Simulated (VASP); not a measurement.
# Al2SiO5 (Pnnm) in VASP: single point with PBEsol

Aim: the single point of Al2SiO5 with PBEsol.

Everything below comes from runs of VASP 6.6.1. Logs are shortened: lines on timing, memory, paths and dates and some standing lists are left out, and cuts for length are marked.

**1. The cell of the first run**

The structure is orthorhombic, space group Pnnm (No. 58). The conventional cell has a = 7.800 Å, b = 7.916 Å, c = 5.580 Å, α = 90.00°, β = 90.00°, γ = 90.00°. Al (site symmetry 2) has 6 O at 1.83 to 2.07 Å within 2.4 Å. Within 2.4 Å of Al (site symmetry m) lie 5 O at 1.82 to 1.90 Å. Si (site symmetry m) has 4 O at 1.63 to 1.65 Å within 2.2 Å. Within 2.8 Å of O (site symmetry m) lie 3 Al at 1.82 to 1.83 Å and 10 O at 2.48 to 2.79 Å and 1 Si at 2.67 Å. O (site symmetry m) has 1 Si at 1.65 Å and 2 Al at 1.90 Å within 2.2 Å. O (site symmetry m) has 1 Si at 1.63 Å and 2 Al at 1.84 to 1.90 Å and 1 O at 2.24 Å within 2.3 Å. O (site symmetry 1) has 1 Si at 1.64 Å and 2 Al at 1.82 to 2.07 Å within 2.2 Å.

**2. Single point, PBEsol**

INCAR

```
SYSTEM = Al2SiO5
PREC = Accurate
ENCUT = 520
EDIFF = 1E-6
ISMEAR = 0
SIGMA = 0.02
LREAL = Auto
LASPH = .TRUE.
NELM = 80
ALGO = Normal
ISIF = 2
LWAVE = .FALSE.
LCHARG = .TRUE.
GGA = PS
LELF = .TRUE.
LVHAR = .TRUE.
NBANDS = 102
```

KPOINTS

```
Automatic mesh
0
G
  4 4 4
  0 0 0
```

POSCAR

```
Al2SiO5
1.0
    7.8003706432      0.0000000000      0.0000000000
    0.0000000000      7.9157626386      0.0000000000
    0.0000000000      0.0000000000      5.5795200663
Al Si O
8 4 20
Direct
    0.0000000000      0.0000000000      0.2420801444
    0.5000000000      0.5000000000      0.2579198556
    0.0000000000      0.0000000000      0.7579198556
    0.5000000000      0.5000000000      0.7420801444
    0.8699448200      0.3612495595      0.0000000000
    0.1300551800      0.6387504405      0.0000000000
    0.3699448200      0.1387504405      0.5000000000
    0.6300551800      0.8612495595      0.5000000000
    0.2452695293      0.2509984364      0.0000000000
    0.7547304707      0.7490015636      0.0000000000
    0.7452695293      0.2490015636      0.5000000000
    0.2547304707      0.7509984364      0.5000000000
    0.0766925317      0.8624906102      0.0000000000
    0.9233074683      0.1375093898      0.0000000000
    0.5766925317      0.6375093898      0.5000000000
    0.4233074683      0.3624906102      0.5000000000
    0.0751046348      0.8619167516      0.5000000000
    0.9248953652      0.1380832484      0.5000000000
    0.5751046348      0.6380832484      0.0000000000
    0.4248953652      0.3619167516      0.0000000000
    0.1026517126      0.4007249156      0.0000000000
    0.8973482874      0.5992750844      0.0000000000
    0.6026517126      0.0992750844      0.5000000000
    0.3973482874      0.9007249156      0.5000000000
    0.2291715362      0.1325130167      0.2399585232
    0.7708284638      0.8674869833      0.2399585232
    0.7291715362      0.3674869833      0.2600414768
    0.2708284638      0.6325130167      0.2600414768
    0.7708284638      0.8674869833      0.7600414768
    0.2291715362      0.1325130167      0.7600414768
    0.2708284638      0.6325130167      0.7399585232
    0.7291715362      0.3674869833      0.7399585232
```

Potentials or basis: VASP PAW PBE potentials, release 64 (Al, Si, O).

Run with:

```sh
> cat potpaw_PBE.64/Al/POTCAR potpaw_PBE.64/Si/POTCAR potpaw_PBE.64/O/POTCAR > POTCAR
> mpirun -np 1 vasp_std > vasp.out
```

OUTCAR:

```text
SYSTEM = Al2SiO5
   PREC = Accurate
   ENCUT = 520
   EDIFF = 1E-6
   ISMEAR = 0
   LREAL = Auto
   LASPH = .TRUE.
   NELM = 80
   ISIF = 2
   GGA = PS

 ion  position               nearest neighbor table
   1  0.000  0.000  0.242-  13 1.83  14 1.83  17 1.90  18 1.90  25 2.07  26 2.07   3 2.70   3 2.88
                             9 3.07  10 3.07  11 3.15  12 3.15   5 3.32   6 3.32
   2  0.500  0.500  0.258-  15 1.83  16 1.83  19 1.90  20 1.90  27 2.07  28 2.07   4 2.70   4 2.88
                            12 3.07  11 3.07  10 3.15   9 3.15   8 3.32   7 3.32
   3  0.000  0.000  0.758-  13 1.83  14 1.83  17 1.90  18 1.90  29 2.07  30 2.07   1 2.70   1 2.88
                            10 3.07   9 3.07  12 3.15  11 3.15   6 3.32   5 3.32
   4  0.500  0.500  0.742-  15 1.83  16 1.83  19 1.90  20 1.90  31 2.07  32 2.07   2 2.70   2 2.88
                            11 3.07  12 3.07   9 3.15  10 3.15   7 3.32   8 3.32
   5  0.870  0.361  0.000-  14 1.82  27 1.82  32 1.82  21 1.84  22 1.90   6 2.99   9 3.05  11 3.09
                            11 3.09  10 3.20   1 3.32   3 3.32
   6  0.130  0.639  0.000-  13 1.82  28 1.82  31 1.82  22 1.84  21 1.90   5 2.99  10 3.05  12 3.09
                            12 3.09   9 3.20   1 3.32   3 3.32
   7  0.370  0.139  0.500-  16 1.82  25 1.82  30 1.82  23 1.84  24 1.90   8 2.99  11 3.05   9 3.09
                             9 3.09  12 3.20   2 3.32   4 3.32
   8  0.630  0.861  0.500-  15 1.82  26 1.82  29 1.82  24 1.84  23 1.90   7 2.99  12 3.05  10 3.09
                            10 3.09  11 3.20   2 3.32   4 3.32
   9  0.245  0.251  0.000-  21 1.63  25 1.64  30 1.64  20 1.65   5 3.05   3 3.07   1 3.07   7 3.09
[... 25 lines left out ...]
  31  0.271  0.633  0.740-  12 1.64   6 1.82   4 2.07
  32  0.729  0.367  0.740-  11 1.64   5 1.82   4 2.07

  LATTYP: Found a simple orthorhombic cell.
 ALAT       =     5.5795200663
 B/A-ratio  =     1.3980361304
 C/A-ratio  =     1.4187174783

  Lattice vectors:

 A1 = (   0.0000000000,   0.0000000000,   5.5795200663)
 A2 = (   7.8003706432,   0.0000000000,   0.0000000000)
 A3 = (   0.0000000000,   7.9157626386,   0.0000000000)

Analysis of symmetry for initial positions (statically):
=====================================================================
 Subroutine PRICEL returns:
 Original cell was already a primitive cell.

 Routine SETGRP: Setting up the symmetry group for a
 simple orthorhombic supercell.

 Subroutine GETGRP returns: Found  8 space group operations
 (whereof  4 operations were pure point group operations)
 out of a pool of  8 trial point group operations.

The static configuration has the point symmetry C_2h.
 The point group associated with its full space group is D_2h.

Analysis of symmetry for dynamics (positions and initial velocities):
[... 182 lines left out ...]
   PSTRESS=    0.0 pullay stress
   NELECT =     160.0000    total number of electrons
   NUPDOWN=      -1.0000    fix difference up-down
   EMIN   =  10.00;   EMAX   =-10.00  energy-range for DOS
   EFERMI =   0.00;   METHOD = LEGACY
   ISMEAR =     0;   SIGMA  =   0.02  broadening in eV -4-tet -1-fermi 0-gaus
   EFERMI_NEDOS =   21; number of points for ismear=-14 and -15
   IALGO  =     38    algorithm
   IMIX   =      4    mixing-type and parameters
     AMIX     =   0.40;   BMIX     =  1.00
     AMIX_MAG =   1.60;   BMIX_MAG =  1.00
  volume/ion in A,a.u.               =      10.77        72.65
  Fermi-wavevector in a.u.,A,eV,Ry     =   1.267788  2.395771 21.868450  1.607286
  Thomas-Fermi vector in A             =   2.400917
   LORBIT       =      0    0 simple, 1 ext, 2 COOP (PROOUT), +10 PAW based schemes
   GGA     = PS    functional components
   LHFCALC =     F    Hartree Fock is set to
   AEXX    =    0.0000 exact exchange contribution
   IVDW    =     0    specifies the selected vdW correction
   LEPSILON=     F    determine dielectric tensor
   LRPA    =     F    only Hartree local field effects (RPA)
 non-spin polarized calculation
 Gauss-broadening in eV      SIGMA  =   0.02
  energy-cutoff  :      520.00
  volume of cell :      344.51
 maximum number of plane-waves:      9300
 NGX is ok and might be reduce to    60
   NGX = 29   NGY = 29   NGZ = 21

 number of electron     159.9999954 magnetization

 Free energy of the ion-electron system (eV)
  ---------------------------------------------------
  ext. energy  EPLUGINS =         0.00000000
  ---------------------------------------------------
  free energy    TOTEN  =      -256.10064913 eV

  energy without entropy =     -256.10064913  energy(sigma->0) =     -256.10064913

 E-fermi :   3.6470     XC(G=0): -10.2925

 val. band max:        3.4922823273   @ k =   0.0000   0.0000   0.0000
 cond. band min:       8.3900792788   @ k =   0.0000   0.0000   0.0000
 fundamental gap:      4.8977969514
 Fermi energy:         3.6469898022

 k-point     1 :       0.0000    0.0000    0.0000
  band No.  band energies     occupation
      1     -16.1199      2.00000
      2     -15.3524      2.00000
      3     -15.3168      2.00000
      4     -15.2706      2.00000
      5     -14.8958      2.00000
      6     -14.6531      2.00000
[... 2269 lines left out ...]
     91      13.0180      0.00000
     92      13.0180      0.00000

 [... further k-points ...]

 [bands above 92 left out]

------------------------ aborting loop because EDIFF is reached ----------------------------------------

  FORCE on cell =-STRESS in cart. coord.  units (eV):
  Direction    XX          YY          ZZ          XY          YZ          ZX
  --------------------------------------------------------------------------------------
  -------------------------------------------------------------------------------------
  Total        0.4528543      0.8871365      0.8387614      0.0000000      0.0000000      0.0000000
  in kB        2.1060287      4.1256859      3.9007145      0.0000000      0.0000000      0.0000000
  external PRESSURE =       3.3774764 kB  Pullay stress =       0.0000000 kB

 VOLUME and BASIS-vectors are now :
 -----------------------------------------------------------------------------
  energy-cutoff  :      520.00
  volume of cell :      344.51
      direct lattice vectors                 reciprocal lattice vectors
     7.800370643  0.000000000  0.000000000     0.128199036  0.000000000  0.000000000
     0.000000000  7.915762639  0.000000000     0.000000000  0.126330216  0.000000000
     0.000000000  0.000000000  5.579520066     0.000000000  0.000000000  0.179226885

 POSITION                                       TOTAL-FORCE (eV/Angst)
 -----------------------------------------------------------------------------------
      0.00000      0.00000      1.35069         0.000000      0.000000      0.034817
      3.90019      3.95788      1.43907         0.000000      0.000000     -0.034817
      0.00000      0.00000      4.22883         0.000000      0.000000     -0.034817
      3.90019      3.95788      4.14045         0.000000      0.000000      0.034817
      6.78589      2.85957      0.00000        -0.014675      0.029411      0.000000
      1.01448      5.05620      0.00000         0.014675     -0.029411      0.000000
[... 24 lines left out ...]
      2.11256      5.00682      4.12861         0.010046     -0.049025      0.070787
      5.68781      2.90894      4.12861        -0.010046      0.049025      0.070787
 -----------------------------------------------------------------------------------
    total drift:                                0.000000     -0.000000      0.000000

  FREE ENERGIE OF THE ION-ELECTRON SYSTEM (eV)
  ---------------------------------------------------
  free  energy   TOTEN  =      -256.1006491277 eV

  energy  without entropy=     -256.1006491277  energy(sigma->0) =     -256.10064913
```

OSZICAR:

```text
N       E                     dE             d eps       ncg     rms          rms(c)
DAV:   1     0.940206821158E+03    0.94021E+03   -0.83928E+04  5508   0.147E+03
DAV:   2    -0.212094054960E+03   -0.11523E+04   -0.11218E+04  6832   0.327E+02
DAV:   3    -0.283530502326E+03   -0.71436E+02   -0.71086E+02  6600   0.869E+01
DAV:   4    -0.284600933382E+03   -0.10704E+01   -0.10673E+01  6648   0.114E+01
DAV:   5    -0.284624066452E+03   -0.23133E-01   -0.23105E-01  6560   0.162E+00    0.369E+01
DAV:   6    -0.256594187251E+03    0.28030E+02   -0.11641E+02  6360   0.325E+01    0.166E+01
DAV:   7    -0.256283428853E+03    0.31076E+00   -0.32959E+00  6768   0.575E+00    0.697E+00
DAV:   8    -0.256096146642E+03    0.18728E+00   -0.22707E-01  6480   0.197E+00    0.264E+00
DAV:   9    -0.256083379481E+03    0.12767E-01   -0.77522E-02  6576   0.135E+00    0.454E-01
DAV:  10    -0.256095020394E+03   -0.11641E-01   -0.30314E-02  6128   0.635E-01    0.350E-01
DAV:  11    -0.256097173094E+03   -0.21527E-02   -0.61518E-03  6456   0.315E-01    0.179E-01
DAV:  12    -0.256100184296E+03   -0.30112E-02   -0.28354E-03  5976   0.161E-01    0.410E-02
DAV:  13    -0.256100579847E+03   -0.39555E-03   -0.38601E-04  6456   0.679E-02    0.355E-02
DAV:  14    -0.256100643918E+03   -0.64071E-04   -0.61243E-05  6048   0.257E-02    0.152E-02
DAV:  15    -0.256100648506E+03   -0.45877E-05   -0.27127E-05  6544   0.169E-02    0.406E-03
DAV:  16    -0.256100649128E+03   -0.62172E-06   -0.18436E-06  4248   0.582E-03
   1 F= -.25610065E+03 E0= -.25610065E+03  d E =-.181898E-29
```

Wall time 22 min (1 thread of Oxide Virtual Turin-like, shared host); peak memory 0.71 GiB.

What came out:

| Item | Value |
| --- | --- |
| Free energy | -256.1006 eV |
| Pressure | 0.3 GPa |
| Largest force | 0.097 eV/Å |
| Band gap on the k mesh | 4.90 eV |

Forces in eV/Å, atoms in the order of the input:
```
Al   0.000  0.000  0.035
Al   0.000  0.000 -0.035
Al   0.000  0.000 -0.035
Al   0.000  0.000  0.035
Al  -0.015  0.029  0.000
Al   0.015 -0.029  0.000
Al  -0.015 -0.029  0.000
Al   0.015  0.029  0.000
Si   0.012 -0.021  0.000
Si  -0.012  0.021  0.000
Si   0.012  0.021  0.000
Si  -0.012 -0.021  0.000
O    0.005 -0.018  0.000
O   -0.005  0.018  0.000
O    0.005  0.018  0.000
O   -0.005 -0.018  0.000
O   -0.061  0.048  0.000
O    0.061 -0.048  0.000
O   -0.061 -0.048  0.000
O    0.061  0.048  0.000
O   -0.063  0.073  0.000
O    0.063 -0.073  0.000
O   -0.063 -0.073  0.000
O    0.063  0.073  0.000
O   -0.010 -0.049  0.071
O    0.010  0.049  0.071
O   -0.010  0.049 -0.071
O    0.010 -0.049 -0.071
O    0.010  0.049 -0.071
O   -0.010 -0.049 -0.071
O    0.010 -0.049  0.071
O   -0.010  0.049  0.071
```

Levels at points of the mesh, in eV from the valence-band top:
```csv
k point,band 77,band 78,band 79,band 80,band 81,band 82,band 83,band 84
"(0.00, 0.00, 0.00)",-0.49,-0.36,-0.19,0.00,4.90,7.23,7.66,7.68
"(0.50, 0.00, 0.00)",-0.36,-0.36,-0.20,-0.20,6.04,6.04,7.88,7.88
"(0.00, 0.50, 0.00)",-0.39,-0.39,-0.33,-0.33,5.97,5.97,7.51,7.51
"(0.50, 0.50, 0.00)",-0.30,-0.30,-0.25,-0.25,6.65,6.65,6.82,6.82
"(0.00, 0.00, 0.50)",-0.40,-0.40,-0.12,-0.12,6.82,6.82,7.86,7.86
"(0.50, 0.00, 0.50)",-0.37,-0.37,-0.12,-0.12,7.12,7.12,7.57,7.57
"(0.00, 0.50, 0.50)",-0.29,-0.29,-0.26,-0.26,7.10,7.10,7.39,7.39
"(0.50, 0.50, 0.50)",-0.29,-0.29,-0.27,-0.27,7.34,7.34,7.65,7.65
```

Caveat: the PAW data sets were made with another functional, which shifts forces and pressure a little.
